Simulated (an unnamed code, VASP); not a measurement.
## CeAs in two plane-wave programs

Wanted: the spread between two codes on one cell, functional and k mesh.

Program: the unnamed code. Level of theory: plane waves, with VASP 6.6.1 beside it; single point at PBEsol. Results are calculated unless marked as measured.

In doubt: a part-filled 4f shell, where there is one, can sit in one of many states, so energies may not be the lowest and differences between runs may mislead; derivatives with an open 4f shell can jump between states, which bears on forces and vibrations.

## Step 1: The starting structure

It takes space group Fm-3m (No. 225, cubic). Conventional cell: a = 6.060 Å, b = 6.060 Å, c = 6.060 Å, α = 90.00°, β = 90.00°, γ = 90.00°. Nearest to Ce lie 6 As at 3.03 Å. Nearest to As lie 6 Ce at 3.03 Å. Farther neighbours are not listed.

Coordinates:

```
Ce As
1.0
     0.00000    3.03000    3.03000
     3.03000    0.00000    3.03000
     3.03000    3.03000    0.00000
Ce As
1 1
Direct
  0.00000 0.00000 0.00000
  0.50000 0.50000 0.50000
```

## Step 2: VASP: single point, PBEsol

With cell and atoms fixed, the geometry can't cause a difference; cores, projectors, grids and the points listed under the comparison can.

Lines of VASP's logs that name or quote its potential files are left out.

File INCAR:

```
SYSTEM = CeAs
PREC = Accurate
ENCUT = 400
EDIFF = 1E-05
NELM = 150
ISMEAR = 0
SIGMA = 0.05
LREAL = .FALSE.
ALGO = Normal
GGA = PS
NBANDS = 15
ISPIN = 2
MAGMOM = 0 0
LASPH = .TRUE.
LMAXMIX = 6
AMIX = 0.2
BMIX = 1E-04
AMIX_MAG = 0.8
BMIX_MAG = 1E-04
LORBIT = 11
LWAVE = .FALSE.
LCHARG = .FALSE.
KPAR = 4
```

File POSCAR:

```
CeAs
1.0
    0.0000000000      3.0300000000      3.0300000000
    3.0300000000      0.0000000000      3.0300000000
    3.0300000000      3.0300000000      0.0000000000
Ce As
1 1
Direct
    0.0000000000      0.0000000000      0.0000000000
    0.5000000000      0.5000000000      0.5000000000
```

File KPOINTS:

```
Automatic mesh
0
Gamma
6 6 6
0 0 0
```

Potentials, in the order of the species: Ce and As (PBE family, release 64).

Started as:

```bash
$ mpirun -np 4 vasp_std
```

Numbers of over 12 decimals in the logs are rounded to 6 here.

Output:

```text
[banner, memory and clock lines left out]
running    4 mpi-ranks, on    1 nodes
 distrk:  each k-point on    1 cores,    4 groups
 distr:  one band on    1 cores,    1 groups

 POSCAR found type information on POSCAR CeAs
 POSCAR found :  2 types and       2 ions
|                                                                             |
|               ----> ADVICE to this user running VASP <----                  |
|                                                                             |
|     You enforced a specific xc type in the INCAR file but a different       |
|     [... a line on the potential file left out ...]
|     I HOPE YOU KNOW WHAT YOU ARE DOING!                                     |
|                                                                             |

 LDA part: xc-table for (Slater+PW92), standard interpolation
 POSCAR, INCAR and KPOINTS ok, starting setup
 FFT: planning ... GRIDC
 FFT: planning ... GRID_SOFT
 FFT: planning ... GRID
 WAVECAR not read
 entering main loop
       N       E                     dE             d eps       ncg     rms          rms(c)
DAV:   1     0.118744140814E+03    0.11874E+03   -0.56084E+03   960   0.961E+02
DAV:   2    -0.263134054035E+01   -0.12138E+03   -0.11226E+03  1263   0.180E+02
DAV:   3    -0.143121414221E+02   -0.11681E+02   -0.11482E+02  1194   0.795E+01
DAV:   4    -0.148581121860E+02   -0.54597E+00   -0.54293E+00  1507   0.146E+01
DAV:   5    -0.148745934282E+02   -0.16481E-01   -0.16474E-01  1313   0.257E+00    0.750E+00
DAV:   6    -0.144000555948E+02    0.47454E+00   -0.62092E+00  1494   0.131E+01    0.322E+00
DAV:   7    -0.143177583342E+02    0.82297E-01   -0.89488E-01  1528   0.721E+00    0.298E+00
DAV:   8    -0.143258323449E+02   -0.80740E-02   -0.44085E-01  1522   0.373E+00    0.123E+00
DAV:   9    -0.143127805667E+02    0.13052E-01   -0.44459E-01  1488   0.456E+00    0.992E-01
DAV:  10    -0.142988695887E+02    0.13911E-01   -0.68870E-02  1512   0.166E+00    0.151E-01
DAV:  11    -0.142987910064E+02    0.78582E-04   -0.30982E-03  1784   0.297E-01    0.142E-01
DAV:  12    -0.142987782180E+02    0.12788E-04   -0.11602E-04  1292   0.716E-02    0.133E-01
DAV:  13    -0.142988133373E+02   -0.35119E-04   -0.26439E-05   872   0.357E-02    0.153E-01
DAV:  14    -0.142987650711E+02    0.48266E-04   -0.21621E-04  1250   0.115E-01    0.267E-02
DAV:  15    -0.142987635133E+02    0.15578E-05   -0.26965E-05  1079   0.324E-02
   1 F= -.14298764E+02 E0= -.14294283E+02  d E =-.896004E-02  mag=     0.0008
```

Parts of OUTCAR (step 2):

```text
ion  position               nearest neighbor table
   1  0.000  0.000  0.000-   2 3.03   2 3.03   2 3.03   2 3.03   2 3.03   2 3.03
   2  0.500  0.500  0.500-   1 3.03   1 3.03   1 3.03   1 3.03   1 3.03   1 3.03

  LATTYP: Found a face centered cubic cell.
 ALAT       =     6.0600000000

 Subroutine GETGRP returns: Found 48 space group operations
 (whereof 48 operations were pure point group operations)

The static configuration has the point symmetry O_h .

 Found     16 irreducible k-points:

   k-points           NKPTS =     16   k-points in BZ     NKDIM =     16   number of bands    NBANDS=     15

   dimension x,y,z NGX =    28 NGY =   28 NGZ =   28
   dimension x,y,z NGXF=    56 NGYF=   56 NGZF=   56

   ENCUT  =  400.0 eV  29.40 Ry    5.42 a.u.   6.99  6.99  6.99*2*pi/ulx,y,z

   NELECT =      17.0000    total number of electrons

 k-points in reciprocal lattice and weights: Automatic mesh
   0.00000000  0.00000000  0.00000000       0.005
   0.16666667  0.00000000  0.00000000       0.037
   0.33333333  0.00000000  0.00000000       0.037
   0.50000000  0.00000000  0.00000000       0.019
   0.16666667  0.16666667  0.00000000       0.028
   0.33333333  0.16666667  0.00000000       0.111
   0.50000000  0.16666667  0.00000000       0.111
  -0.33333333  0.16666667  0.00000000       0.111
  -0.16666667  0.16666667  0.00000000       0.056
[...]
-0.33333333  0.33333333  0.16666667       0.111
  -0.33333333  0.50000000  0.16666667       0.056

 average (electrostatic) potential at core
       1 -78.4240       2 -47.8215

 E-fermi :   5.7394

 spin component 1
 k-point     1 :       0.0000    0.0000    0.0000
  band No.  band energies     occupation
    ...
      4     -11.5567      1.00000
      5      -4.8522      1.00000
      6       4.8098      1.00000
      7       4.8098      1.00000
      8       4.8098      1.00000
      9       5.8023      0.03756
     10       6.0821      0.00000
     11       6.0821      0.00000
     12       6.0822      0.00000
     13       6.7688      0.00000
    ...

 k-point     2 :       0.1667    0.0000    0.0000
  band No.  band energies     occupation
    ...
      4     -11.5648      1.00000
      5      -4.5355      1.00000
      6       3.9476      1.00000
      7       4.4037      1.00000
      8       4.4037      1.00000
      9       5.7547      0.33278
     10       5.9887      0.00000
     11       5.9887      0.00000
     12       6.0841      0.00000
     13       6.2103      0.00000
    ...

 k-point     3 :       0.3333    0.0000    0.0000
  band No.  band energies     occupation
    ...
      4     -11.5809      1.00000
      5      -3.8671      1.00000
      6       2.4941      1.00000
      7       3.7056      1.00000
      8       3.7056      1.00000
      9       5.7658      0.22742
     10       5.9020      0.00000
     11       5.9020      0.00000
     12       6.0440      0.00000
     13       6.0440      0.00000
    ...

 k-point     4 :       0.5000    0.0000    0.0000
  band No.  band energies     occupation
    ...
      4     -11.5889      1.00000
      5      -3.4974      1.00000
      6       1.8483      1.00000
      7       3.4169      1.00000
      8       3.4169      1.00000
      9       5.8095      0.02364
     10       5.8754      0.00006
     11       5.8755      0.00006
     12       5.9973      0.00000
     13       5.9973      0.00000
    ...

 k-point     5 :       0.1667    0.1667    0.0000
  band No.  band energies     occupation
    ...
      5      -4.4959      1.00000
      6       3.4771      1.00000
      7       4.6695      1.00000
      8       4.6695      1.00000
      9       5.6849      0.93859
     10       5.9888      0.00000
     11       5.9888      0.00000
     12       6.0277      0.00000
     13       6.1621      0.00000
     14       6.3787      0.00000
    ...

 k-point     6 :       0.3333    0.1667    0.0000
  band No.  band energies     occupation
    ...
      5      -4.1072      1.00000
      6       2.8132      1.00000
      7       4.0392      1.00000
      8       4.2692      1.00000
      9       5.6570      0.99012
     10       5.9245      0.00000
     11       5.9364      0.00000
     12       6.0166      0.00000
     13       6.0223      0.00000
     14       6.0959      0.00000
    ...

  Total       -2.4047461     -2.4047461     -2.4047461     -0.0000000      0.0000000      0.0000000
  in kB      -69.2503440    -69.2503440    -69.2503440     -0.0000000      0.0000000      0.0000000
  external PRESSURE =     -69.2503440 kB  Pullay stress =       0.0000000 kB

  energy-cutoff  :      400.00
  volume of cell :       55.64
      direct lattice vectors                 reciprocal lattice vectors
     0.000000000  3.030000000  3.030000000    -0.165016502  0.165016502  0.165016502
     3.030000000  0.000000000  3.030000000     0.165016502 -0.165016502  0.165016502
     3.030000000  3.030000000  0.000000000     0.165016502  0.165016502 -0.165016502

 POSITION                                       TOTAL-FORCE (eV/Angst)
 -----------------------------------------------------------------------------------
      0.00000      0.00000      0.00000         0.000000     -0.000000      0.000000
      3.03000      3.03000      3.03000         0.000000      0.000000      0.000000
 -----------------------------------------------------------------------------------
    total drift:                               -0.000000      0.000000      0.000000

  FREE ENERGIE OF THE ION-ELECTRON SYSTEM (eV)
  ---------------------------------------------------
  free  energy   TOTEN  =       -14.2987635133 eV

  energy  without entropy=      -14.2898034754  energy(sigma->0) =      -14.29428349

 total charge
# of ion       s       p       d       f       tot
--------------------------------------------------
    1        1.996   5.707   0.807   0.974   9.483
    2        1.221   1.580   0.017   0.000   2.818
--------------------------------------------------
tot          3.216   7.288   0.824   0.974  12.301

 magnetization (x)
# of ion       s       p       d       f       tot
--------------------------------------------------
    1        0.000  -0.000  -0.000   0.003   0.003
    2        0.000   0.000   0.000   0.000   0.000
--------------------------------------------------
tot          0.000   0.000   0.000   0.003   0.003

[... 6 further parts left out ...]
```

This run allows spin, but its moments start at zero, where symmetry between the spins tends to hold them, although Ce can carry a moment. Its electron count is odd, so without a moment it is a metal by construction. The k-mesh is coarse for a metal. Without U or exact exchange, f electrons of an open shell come out too delocalised.

## Step 3: unnamed code: single point, PBEsol

The unnamed code runs on its default PAW (the set named soft_2) files.

The same cell, functional, mesh and smearing now go to the unnamed code, which takes its cutoff from its data sets.

File input.yaml:

```yaml
crystal:
  lattice:
    - [0.0, 3.03, 3.03]
    - [3.03, 0.0, 3.03]
    - [3.03, 3.03, 0.0]
  atoms:
    - { symbol: Ce, position: [0.0, 0.0, 0.0] }
    - { symbol: As, position: [0.5, 0.5, 0.5] }
hamiltonian:
  xc: pbesol
  pseudopotentials: { kind: paw }
magnetization:
  spin_polarized: true
kpoints:
  mp_grid: { grid: [6, 6, 6] }
scf:
  occupations: { method: gaussian, width: 0.05 }
  n_extra_bands: 6
output:
  forces: true
  stress: true
  eigenvalues: true
```

Started as:

```bash
$ dft run input.yaml --threads 2 --pin off --max-ram 4608MiB --backend cpu --events-out ev --progress --plain --runs-dir out
```

Output:

```text
scf.n_extra_bands = 6 over 14 filled bands (N_el = 27.0): the run solves 20 bands
Engine: dft, aarch64-unknown-linux-gnu
Pseudopotentials: kind: paw
Pseudopotential: Ce, paw, valence charge 12, recommended cutoff 420 eV (normal), Ce.paw
Pseudopotential: As, paw, valence charge 15, recommended cutoff 420 eV (normal), As.paw
Functional definition: PBEsol
  exchange = pbesol_x
  correlation = pbesol_c
Crystal: 2 atoms, lattice volume = 55.636 Å³
Basis set: ecut = 420 eV, 1067 PW (Γ), exchange–correlation on 60×60×60 points (8 copies of the dense FFT grid, shifted against one another)
Bands: 20, of which v1, the nominal top of the filled ones, is band 14 counted from 1 (13 counted from 0)
Symmetry: 48 space group operations
Space group: Fm-3m (ITA 225), of the structure as read, at distance tolerance 3.8e-5 Å
k-points: 16 of 216
Non-local potential: Ce, projectors of the file, l = 0: 3, l = 1: 2, l = 2: 2, l = 3: 3
Non-local potential: As, projectors of the file, l = 0: 2, l = 1: 2, l = 2: 3, l = 3: 1
PAW form: soft (Blöchl's): semilocal exchange-correlation on the pseudo side does not see the compensation charge
PAW frozen core: Ce, regenerated for the run's functional, and the local potential with it (the file was generated under x = pbe(κ = 0.804, μ = 0.219515), c = pbe(β = 0.066725))
PAW frozen core: As, regenerated for the run's functional, and the local potential with it (the file was generated under x = pbe(κ = 0.804, μ = 0.219515), c = pbe(β = 0.066725))
PAW one-centre angular grid: Ce, 590 points (default); XC on 64 Gauss nodes
PAW one-centre angular grid: As, 590 points (default); XC on 64 Gauss nodes
Initial density: superposition of atomic densities (chi_scale 0.1, normalization cell, long waves kept (reshape's long-wave potential 0.00 eV rms))
Starting moments: Σ|m| = 2 μB in the open shells of 1 of 2 sites, parallel; the input types none
Initial wavefunctions: pseudopotential atomic-orbital guess
Functional: x = pbesol(κ = 0.804, μ = 0.123457), c = pbesol(β = 0.046)
SCF iter   1: F=—  HF=-11300.922789 eV  |F-HF|=—  |Δ(HF+E_count)|=         —  Δρ=7.99e-2 (↑5.42e-2 ↓7.99e-2)  dr2=3.78e0  dr2_m=3.62e-1  M=0.817 μB ∫|m|=0.881 μB  β_m=0.30  ethr=3.10e-3  ⟨swp⟩=4.9  Hψ=2530  notcnv=0
preconditioner: auto → Kerker (q_TF=auto, 2.419 Å⁻¹)  [metal: Δε(μ)=0.006 eV  Ē_g=10.156 eV  σ=0.050 eV  W_gap=0.07  n_scr=14 (ndim 8)  ℏωp=19.3 eV  f_vac=0.001  D(μ)=11.67/eV (n_scr^D=228)]
spin=Collinear: Kerker preconditioning applied to the charge; magnetization (m = ρ↑ − ρ↓) channel mixes plain (no charge-response kernel on spin).
SCF iter   2: F=—  HF=-11300.669509 eV  |F-HF|=—  |Δ(HF+E_count)|=   2.53e-1  Δρ=5.57e-2 (↑3.88e-2 ↓5.57e-2)  dr2=1.73e0  dr2_m=1.77e-1  M=0.808 μB ∫|m|=0.861 μB  β_m=0.61  ethr=3.10e-3  ⟨swp⟩=3.6  Hψ=1502  notcnv=0  defer=32
SCF iter   3: F=—  HF=-11300.029794 eV  |F-HF|=—  |Δ(HF+E_count)|=   6.40e-1  Δρ=1.53e-2 (↑1.53e-2 ↓7.18e-3)  dr2=2.26e-1  dr2_m=1.70e-2  M=0.599 μB ∫|m|=0.712 μB  β_m=0.81  ethr=3.10e-3  ⟨swp⟩=5.1  Hψ=2358  notcnv=0  defer=28
SCF iter   4: F=—  HF=-11300.467661 eV  |F-HF|=—  |Δ(HF+E_count)|=   4.38e-1  Δρ=3.52e-3 (↑3.52e-3 ↓3.08e-3)  dr2=7.59e-3  dr2_m=3.31e-3  M=0.693 μB ∫|m|=0.765 μB  β_m=0.85  ethr=8.38e-4  ⟨swp⟩=3.8  Hψ=1705  notcnv=0  defer=24
SCF iter   5: F=—  HF=-11300.478127 eV  |F-HF|=—  |Δ(HF+E_count)|=   1.05e-2  Δρ=2.87e-3 (↑2.87e-3 ↓8.83e-4)  dr2=7.70e-3  dr2_m=6.43e-4  M=0.695 μB ∫|m|=0.767 μB  β_m=0.93  ethr=2.81e-5  ⟨swp⟩=2.1  Hψ=1377  notcnv=0  defer=26
SCF iter   6: F=—  HF=-11300.493727 eV  |F-HF|=—  |Δ(HF+E_count)|=   1.56e-2  Δρ=7.36e-4 (↑7.36e-4 ↓4.34e-4)  dr2=6.33e-4  dr2_m=4.73e-5  M=0.706 μB ∫|m|=0.776 μB  β_m=0.92  ethr=2.81e-5  ⟨swp⟩=3.1  Hψ=1379  notcnv=0  defer=26
SCF iter   7: F=—  HF=-11300.493882 eV  |F-HF|=—  |Δ(HF+E_count)|=   1.55e-4  Δρ=6.09e-4 (↑5.61e-4 ↓6.09e-4)  dr2=4.13e-4  dr2_m=6.35e-5  M=0.726 μB ∫|m|=0.793 μB  β_m=0.96  ethr=2.34e-6  ⟨swp⟩=2.5  Hψ=1285  notcnv=0  defer=26
SCF iter   8: F=—  HF=-11300.494209 eV  |F-HF|=—  |Δ(HF+E_count)|=   3.27e-4  Δρ=1.28e-4 (↑1.13e-4 ↓1.28e-4)  dr2=6.51e-6  dr2_m=4.48e-6  M=0.722 μB ∫|m|=0.792 μB  β_m=0.84  ethr=1.53e-6  ⟨swp⟩=2.8  Hψ=1255  notcnv=0  defer=25
SCF iter   9: F=—  HF=-11300.495007 eV  |F-HF|=—  |Δ(HF+E_count)|=   7.98e-4  Δρ=8.53e-5 (↑8.53e-5 ↓7.20e-5)  dr2=3.59e-6  dr2_m=1.42e-6  M=0.720 μB ∫|m|=0.790 μB  β_m=0.92  ethr=2.41e-8  ⟨swp⟩=2.1  Hψ=1133  notcnv=0  defer=25
SCF iter  10: F=—  HF=-11300.495012 eV  |F-HF|=—  |Δ(HF+E_count)|=   4.50e-6  Δρ=2.27e-5 (↑2.27e-5 ↓1.03e-5)  dr2=6.00e-7  dr2_m=5.11e-8  M=0.720 μB ∫|m|=0.789 μB  β_m=0.94  ethr=1.33e-8  ⟨swp⟩=2.2  Hψ=1089  notcnv=0  defer=25
SCF iter  11: F=—  HF=-11300.495012 eV  |F-HF|=—  |Δ(HF+E_count)|=   6.83e-7  Δρ=1.37e-5 (↑1.37e-5 ↓1.27e-5)  dr2=5.91e-8  dr2_m=7.91e-8  M=0.719 μB ∫|m|=0.789 μB  β_m=0.97  ethr=2.22e-9  ⟨swp⟩=2.4  Hψ=1177  notcnv=0  defer=25
SCF iter  12: F=-11300.495012 eV  HF=-11300.495012 eV  |F-HF|=4.87e-10  |Δ(HF+E_count)|=   1.87e-8  Δρ=1.60e-6 (↑1.26e-6 ↓1.60e-6)  dr2=4.29e-9  dr2_m=2.28e-10  M=0.719 μB ∫|m|=0.789 μB  ethr=2.19e-10  ⟨swp⟩=5.4  Hψ=2719  notcnv=0
SCF 1 converged in 12 iterations: F = -11300.495012 eV  dr2 = 4.29e-9
  greatest PAW one-centre occupation: 0.999 electrons in one spin orbital (limit 2), on the As atom at site 1 (counted from 0), in its partial waves of l = 2
SCF converged after 12 iterations
Magnetization: 0.7190 μB (13.8595 up, 13.1405 down)
Absolute magnetization: 0.7875 μB (∫|ρ↑−ρ↓|, with the PAW one-centre terms)
Spin contamination: 0.0078 ħ² per cell (⟨S²⟩ above its minimum at these occupations)
Per-site moments (μB) at R_I (Å): [(0.661600, 1.249875), (-0.033197, 1.249875)]
Free energy (F): -11300.495012 eV
Harris-Foulkes:  -11300.495012 eV  (|F-HF|=4.87e-10)
Internal energy: -11300.489996 eV  (E = F + TS)
E sigma→0 (E₀):  -11300.492504 eV
Entropy (-TS):   -0.005016 eV (-2.508 meV/atom)
Fermi energy:    11.096188 eV
--- Per-component energies (eV) ---
  E_band       = -252.895605
  E_kinetic    = 473.492548
  E_local      = -2258.453643  (includes V_loc(G=0)·N_el)
  E_nonlocal   = -709.888494
  E_hartree    = 1151.568005
  E_xc         = -300.415233
  E_vxc        = -326.337978  (∫ρ·V_xc dr)
  E_paw        = -7181.867138  (= ΣΔE_a)
  E_vpaw       = 265.157917  (= ΣTr[D̂ρ^β])
  E_aug_tail   = 0.000007  (compensation charges beyond the density's cutoff)
  E_ewald      = -2476.118773
  E_core_change = 1.192724  (= ΣΔE_core)
  E_smearing   = -0.005016  (= −TS)
  E_closure    = -0.000000  (closes the sum)
  Σ components = -11300.495012   (vs F -11300.495012, Δ=0.00e0)
--- Forces (eV/Å), atoms counted from 1 ---
  atom   1  Ce    -0.00000000     0.00000000     0.00000000
  atom   2  As     0.00000000    -0.00000000     0.00000000
  max |Σ_I F_I| component: 3.68e-30 eV/Å
--- Stress (GPa, compression-positive) ---
       -5.679032       0.000000      -0.000000
        0.000000      -5.679032      -0.000000
        0.000000      -0.000000      -5.679032
  P = ⅓ Tr σ = -5.6790 GPa (-56.790 kbar)
--- Band table (eV; the first three rows and the last of 32) ---
  k-point 0 ↑: bands = [... 10 lower, 10.1404, 10.1404, 10.1404, 10.9911, 11.4724, 11.4724, 11.4724, 12.0728, ... 2 higher]
  k-point 1 ↑: bands = [... 10 lower, 9.2852, 9.7495, 9.7495, 10.9608, 11.3720, 11.3720, 11.4743, 11.4895, ... 2 higher]
  k-point 2 ↑: bands = [... 10 lower, 7.8290, 9.0612, 9.0612, 10.9980, 11.2688, 11.2688, 11.3145, 11.3557, ... 2 higher]
  k-point 15 ↓: bands = [... 10 lower, 9.0393, 9.2779, 9.4687, 11.2899, 11.5744, 11.6686, 11.6824, 11.7252, ... 2 higher]
```

Run time: 2.7 s. Hardware: 2 threads of Arm Neoverse V1, shared host; peak memory 0.37 GiB; 4.9 s of CPU time.

The run ends at a pressure of -5.68 GPa.

## Step 4: Side by side

Known differences besides the potentials themselves: the data sets hold 27 valence electrons in the unnamed code (default PAW (the set named soft_2) files) and 17 in VASP; the cutoff is 420 eV in the unnamed code and 400 eV in VASP; the unnamed code makes its cores anew for this functional, VASP keeps those of its PBE data sets; site moments are counted in spheres of each program's own size. Total energies have different zeros and are not compared.

The two programs side by side:

```csv
quantity,unnamed code,VASP,difference
pressure (GPa),-5.68,-6.93,+1.25
total moment (μB),0.72,0.00,+0.72
moment on Ce1 (μB),0.66,0.00,+0.66
```

By their total or site moments the two runs ended in different magnetic states; the other differences may follow from that, so they don't measure the programs' precision.

## Step 5: Other set-ups

Further runs change the set-up of one program: the unnamed code's method, potentials or start, or VASP's data sets, cutoff or form of LDA. The table gives the unnamed code less VASP for each quantity, since a change that brings one quantity closer may part another.

```csv
run,pressure (GPa),total moment (μB)
as above,1.2,0.72
"a start from the moments at which VASP ended, with the unnamed code's search for lower states switched off",1.2,0.72
cores kept as stored,1.2,0.71
The unnamed code's all-electron LAPW method,1.3,0.72
The unnamed code's larger PAW set (cutoff 580 eV),1.2,0.72
```

Wall times of the further runs, in the table's order: the unnamed code 2.4 s, the unnamed code 3.3 s, the unnamed code 15 s and the unnamed code 5 s, on 2 threads of Arm Neoverse V1, shared host.

## Step 6: What came out

| Quantity | Value |
| --- | --- |
| difference in total moment (single point, PBEsol) | 0.72 μB |
| difference in pressure (single point, PBEsol) | 1.2 GPa |

The difference in pressure is 1.2 GPa (single point, PBEsol), beyond the 1 GPa picked in this series as the mark of a large difference. The runs of the single point, PBEsol pair ended with unlike moments, so it says little about numerical agreement. By the marks of this series, far apart in the single point, PBEsol pair: the difference in pressure, 1.2 GPa. For single point, PBEsol, no further run moves any of the tabulated differences by more than a quarter of its size. With an open f shell each run may end in another orbital state, so the all-electron run is no sure referee here. 1 further run of this series is not shown here. How closely two codes agree says nothing of how well the functional describes the real material.

[Lines on the potential files, build, host, timing and source positions are cut from VASP's logs without a mark.]

[Logs are printed without paths, hosts, clocks, repeated set-up lines and the standing remarks that a program may print on its own settings, such as how far it seeks lower states.]

[Hosts, paths, dates, database ids (printed as entryN), source tags and the programs' standing remarks are cut or masked in the printed files.]
